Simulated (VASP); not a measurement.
# NbB2 (P6/mmm) in VASP: further runs, part 4 of 4

VASP 6.6.1. Earlier steps stand in the parts before.

**6. Single point, PBEsol (volume scaled by 0.94, then relaxed in part)**

The input, INCAR:

```
SYSTEM = NbB2
ALGO = Normal ; EDIFF = 1E-6
ENCUT = 520 ; GGA = PS
ISIF = 2 ; ISMEAR = 0
LASPH = .TRUE. ; LCHARG = .FALSE.
LREAL = .FALSE. ; LWAVE = .FALSE.
NBANDS = 16 ; NELM = 60
PREC = Accurate ; SIGMA = 0.1
```

The input, KPOINTS:

```
k-points
0
G
  15 15 12
  0 0 0
```

The input, POSCAR:

```
NbB2
1.0
    3.0356492658      0.0000000000      0.0000000000
   -1.5178246329      2.6289493812      0.0000000000
    0.0000000000      0.0000000000      3.2148987359
Nb B
1 2
Direct
    0.0000000000      0.0000000000      0.0000000000
    0.3333333333      0.6666666667      0.5000000000
    0.6666666667      0.3333333333      0.5000000000
```

Potentials or basis: VASP PAW PBE potentials, release 64 (Nb_sv, B).

Run with:

```bash
> cat potpaw_PBE.64/Nb_sv/POTCAR potpaw_PBE.64/B/POTCAR > POTCAR
> mpirun -np 1 vasp_std > vasp.out
```

OUTCAR:

```text
SYSTEM = NbB2
   EDIFF = 1E-6
   ENCUT = 520
   GGA = PS
   ISIF = 2
   ISMEAR = 0
   LASPH = .TRUE.
   LREAL = .FALSE.
   NELM = 60
   PREC = Accurate

 ion  position               nearest neighbor table
   1  0.000  0.000  0.000-   2 2.38   3 2.38   2 2.38   3 2.38   3 2.38   3 2.38   2 2.38   2 2.38
                             3 2.38   3 2.38   2 2.38   2 2.38
   2  0.333  0.667  0.500-   3 1.75   3 1.75   3 1.75   1 2.38   1 2.38   1 2.38   1 2.38   1 2.38
                             1 2.38
   3  0.667  0.333  0.500-   2 1.75   2 1.75   2 1.75   1 2.38   1 2.38   1 2.38   1 2.38   1 2.38
                             1 2.38

  LATTYP: Found a hexagonal cell.
 ALAT       =     3.0356492658
 C/A-ratio  =     1.0590481490

  Lattice vectors:

 A1 = (   3.0356492658,   0.0000000000,   0.0000000000)
 A2 = (  -1.5178246329,   2.6289493812,   0.0000000000)
 A3 = (   0.0000000000,   0.0000000000,   3.2148987359)

Analysis of symmetry for initial positions (statically):
=====================================================================
 Subroutine PRICEL returns:
 Original cell was already a primitive cell.

 Routine SETGRP: Setting up the symmetry group for a
 hexagonal supercell.

 Subroutine GETGRP returns: Found 24 space group operations
 (whereof 24 operations were pure point group operations)
 out of a pool of 24 trial point group operations.

The static configuration has the point symmetry D_6h.

Analysis of symmetry for dynamics (positions and initial velocities):
=====================================================================
 Subroutine PRICEL returns:
 Original cell was already a primitive cell.

 Routine SETGRP: Setting up the symmetry group for a
 hexagonal supercell.

 Subroutine GETGRP returns: Found 24 space group operations
 (whereof 24 operations were pure point group operations)
 out of a pool of 24 trial point group operations.

The dynamic configuration has the point symmetry D_6h.

 Subroutine INISYM returns: Found 24 space group operations
 (whereof 24 operations are pure point group operations),
 and found     1 'primitive' translations

[... 121 lines left out ...]
   GGA     = PS    functional components
   LHFCALC =     F    Hartree Fock is set to
   AEXX    =    0.0000 exact exchange contribution
   IVDW    =     0    specifies the selected vdW correction
   LEPSILON=     F    determine dielectric tensor
   LRPA    =     F    only Hartree local field effects (RPA)
 non-spin polarized calculation
 Gauss-broadening in eV      SIGMA  =   0.10
  energy-cutoff  :      520.00
  volume of cell :       25.66
 maximum number of plane-waves:       719
 NGX is ok and might be reduce to    24
   NGX = 11   NGY = 11   NGZ = 11

 number of electron      19.0000000 magnetization

 Free energy of the ion-electron system (eV)
  ---------------------------------------------------
  ext. energy  EPLUGINS =         0.00000000
  ---------------------------------------------------
  free energy    TOTEN  =       -27.30622913 eV

  energy without entropy =      -27.30185506  energy(sigma->0) =      -27.30404210

 E-fermi :  13.5351     XC(G=0): -13.5481

 val. band max:       13.5347850864   @ k =   0.3333   0.3333   0.0000
 cond. band min:      13.5873945009   @ k =   0.1333   0.0667   0.0833
 fundamental gap:      0.0526094146
 Fermi energy:        13.5350531251

 k-point     1 :       0.0000    0.0000    0.0000
  band No.  band energies     occupation
      1     -42.0462      2.00000
      2     -18.2790      2.00000
      3     -17.7614      2.00000
      4     -17.7614      2.00000
      5      -1.2349      2.00000
      6       8.8071      2.00000
[... 433 lines left out ...]
      3     -18.1936      2.00000
      4     -18.0976      2.00000
      5       3.2330      2.00000
      6       3.7883      2.00000
[... 8 lines left out ...]
     15      22.5497      0.00000
     16      23.4861      0.00000

 [... further k-points ...]

------------------------ aborting loop because EDIFF is reached ----------------------------------------

  FORCE on cell =-STRESS in cart. coord.  units (eV):
  Direction    XX          YY          ZZ          XY          YZ          ZX
  --------------------------------------------------------------------------------------
  -------------------------------------------------------------------------------------
  Total        3.3722242      3.3722242      3.3136889     -0.0000000      0.0000000      0.0000000
  in kB      210.5842602    210.5842602    206.9289253     -0.0000000      0.0000000      0.0000000
  external PRESSURE =     209.3658152 kB  Pullay stress =       0.0000000 kB

 VOLUME and BASIS-vectors are now :
 -----------------------------------------------------------------------------
  energy-cutoff  :      520.00
  volume of cell :       25.66
      direct lattice vectors                 reciprocal lattice vectors
     3.035649266  0.000000000  0.000000000     0.329418820  0.190190045  0.000000000
    -1.517824633  2.628949381  0.000000000     0.000000000  0.380380089  0.000000000
     0.000000000  0.000000000  3.214898736     0.000000000  0.000000000  0.311051788

 POSITION                                       TOTAL-FORCE (eV/Angst)
 -----------------------------------------------------------------------------------
      0.00000      0.00000      0.00000         0.000000      0.000000      0.000000
     -0.00000      1.75263      1.60745         0.000000      0.000000     -0.000000
      1.51782      0.87632      1.60745        -0.000000     -0.000000      0.000000
 -----------------------------------------------------------------------------------
    total drift:                               -0.000000      0.000000      0.000000

  FREE ENERGIE OF THE ION-ELECTRON SYSTEM (eV)
  ---------------------------------------------------
  free  energy   TOTEN  =       -27.3062291335 eV

  energy  without entropy=      -27.3018550619  energy(sigma->0) =      -27.30404210
```

OSZICAR:

```text
N       E                     dE             d eps       ncg     rms          rms(c)
DAV:   1     0.141084068895E+03    0.14108E+03   -0.10089E+04  6048   0.119E+03
DAV:   2    -0.243875860052E+02   -0.16547E+03   -0.16014E+03  7376   0.401E+02
DAV:   3    -0.304184903995E+02   -0.60309E+01   -0.59182E+01  9696   0.664E+01
DAV:   4    -0.306203262529E+02   -0.20184E+00   -0.20167E+00  7528   0.109E+01
DAV:   5    -0.306256821690E+02   -0.53559E-02   -0.53550E-02  9896   0.167E+00    0.132E+01
DAV:   6    -0.272877049213E+02    0.33380E+01   -0.11519E+01 10048   0.268E+01    0.353E+00
DAV:   7    -0.273064549549E+02   -0.18750E-01   -0.39740E-01  7040   0.537E+00    0.223E+00
DAV:   8    -0.273071768354E+02   -0.72188E-03   -0.66903E-02 11200   0.215E+00    0.287E-01
DAV:   9    -0.273063827705E+02    0.79406E-03   -0.56543E-03  8616   0.735E-01    0.123E-01
DAV:  10    -0.273062416415E+02    0.14113E-03   -0.90043E-04  8400   0.291E-01    0.229E-02
DAV:  11    -0.273062301350E+02    0.11506E-04   -0.62698E-05  8504   0.898E-02    0.147E-02
DAV:  12    -0.273062288994E+02    0.12356E-05   -0.31416E-06  7800   0.172E-02    0.334E-03
DAV:  13    -0.273062291335E+02   -0.23408E-06   -0.29931E-07  4208   0.708E-03
   1 F= -.27306229E+02 E0= -.27304042E+02  d E =-.437407E-02
```

Wall time 93 s (1 thread of Intel Xeon 8259CL, shared host); peak memory 0.2 GiB.

What came out:

| Property | Result |
| --- | --- |
| Free energy | -27.3062 eV |
| Pressure | 20.9 GPa |

Caveat: the PAW data sets were made with another functional, which shifts forces and pressure a little.

**7. The runs side by side**

```tsv
task	cell	cutoff (eV)	smearing	gap on the mesh (eV)	pressure (GPa)
relaxation of cell and atoms	relaxed from a = 3.094, b = 3.094, c = 3.292 Å, angles 90.0, 90.0, 120.0°, 3 atoms	600	fermi-dirac 0.15 eV	none	0.0
single point	a = 3.094, b = 3.094, c = 3.292 Å, angles 90.0, 90.0, 120.0°, 3 atoms	520	gaussian 0.1 eV	none	-0.2
single point	a = 2.974, b = 2.974, c = 3.136 Å, angles 90.0, 90.0, 120.0°, 3 atoms	520	gaussian 0.1 eV	none	49.5
single point	a = 3.005, b = 3.005, c = 3.176 Å, angles 90.0, 90.0, 120.0°, 3 atoms	520	gaussian 0.1 eV	none	34.1
single point	a = 3.036, b = 3.036, c = 3.215 Å, angles 90.0, 90.0, 120.0°, 3 atoms	520	gaussian 0.1 eV	none	20.9
```

Alike in all rows: level PBEsol; potentials or basis VASP PAW PBE potentials, release 64 (Nb_sv, B); no spin polarisation; k mesh 15 × 15 × 12.

Caveats: the PAW data sets were made with another functional, which shifts forces and pressure a little.

Total energies depend on the potentials used, so only differences within one code and one set of settings carry meaning.
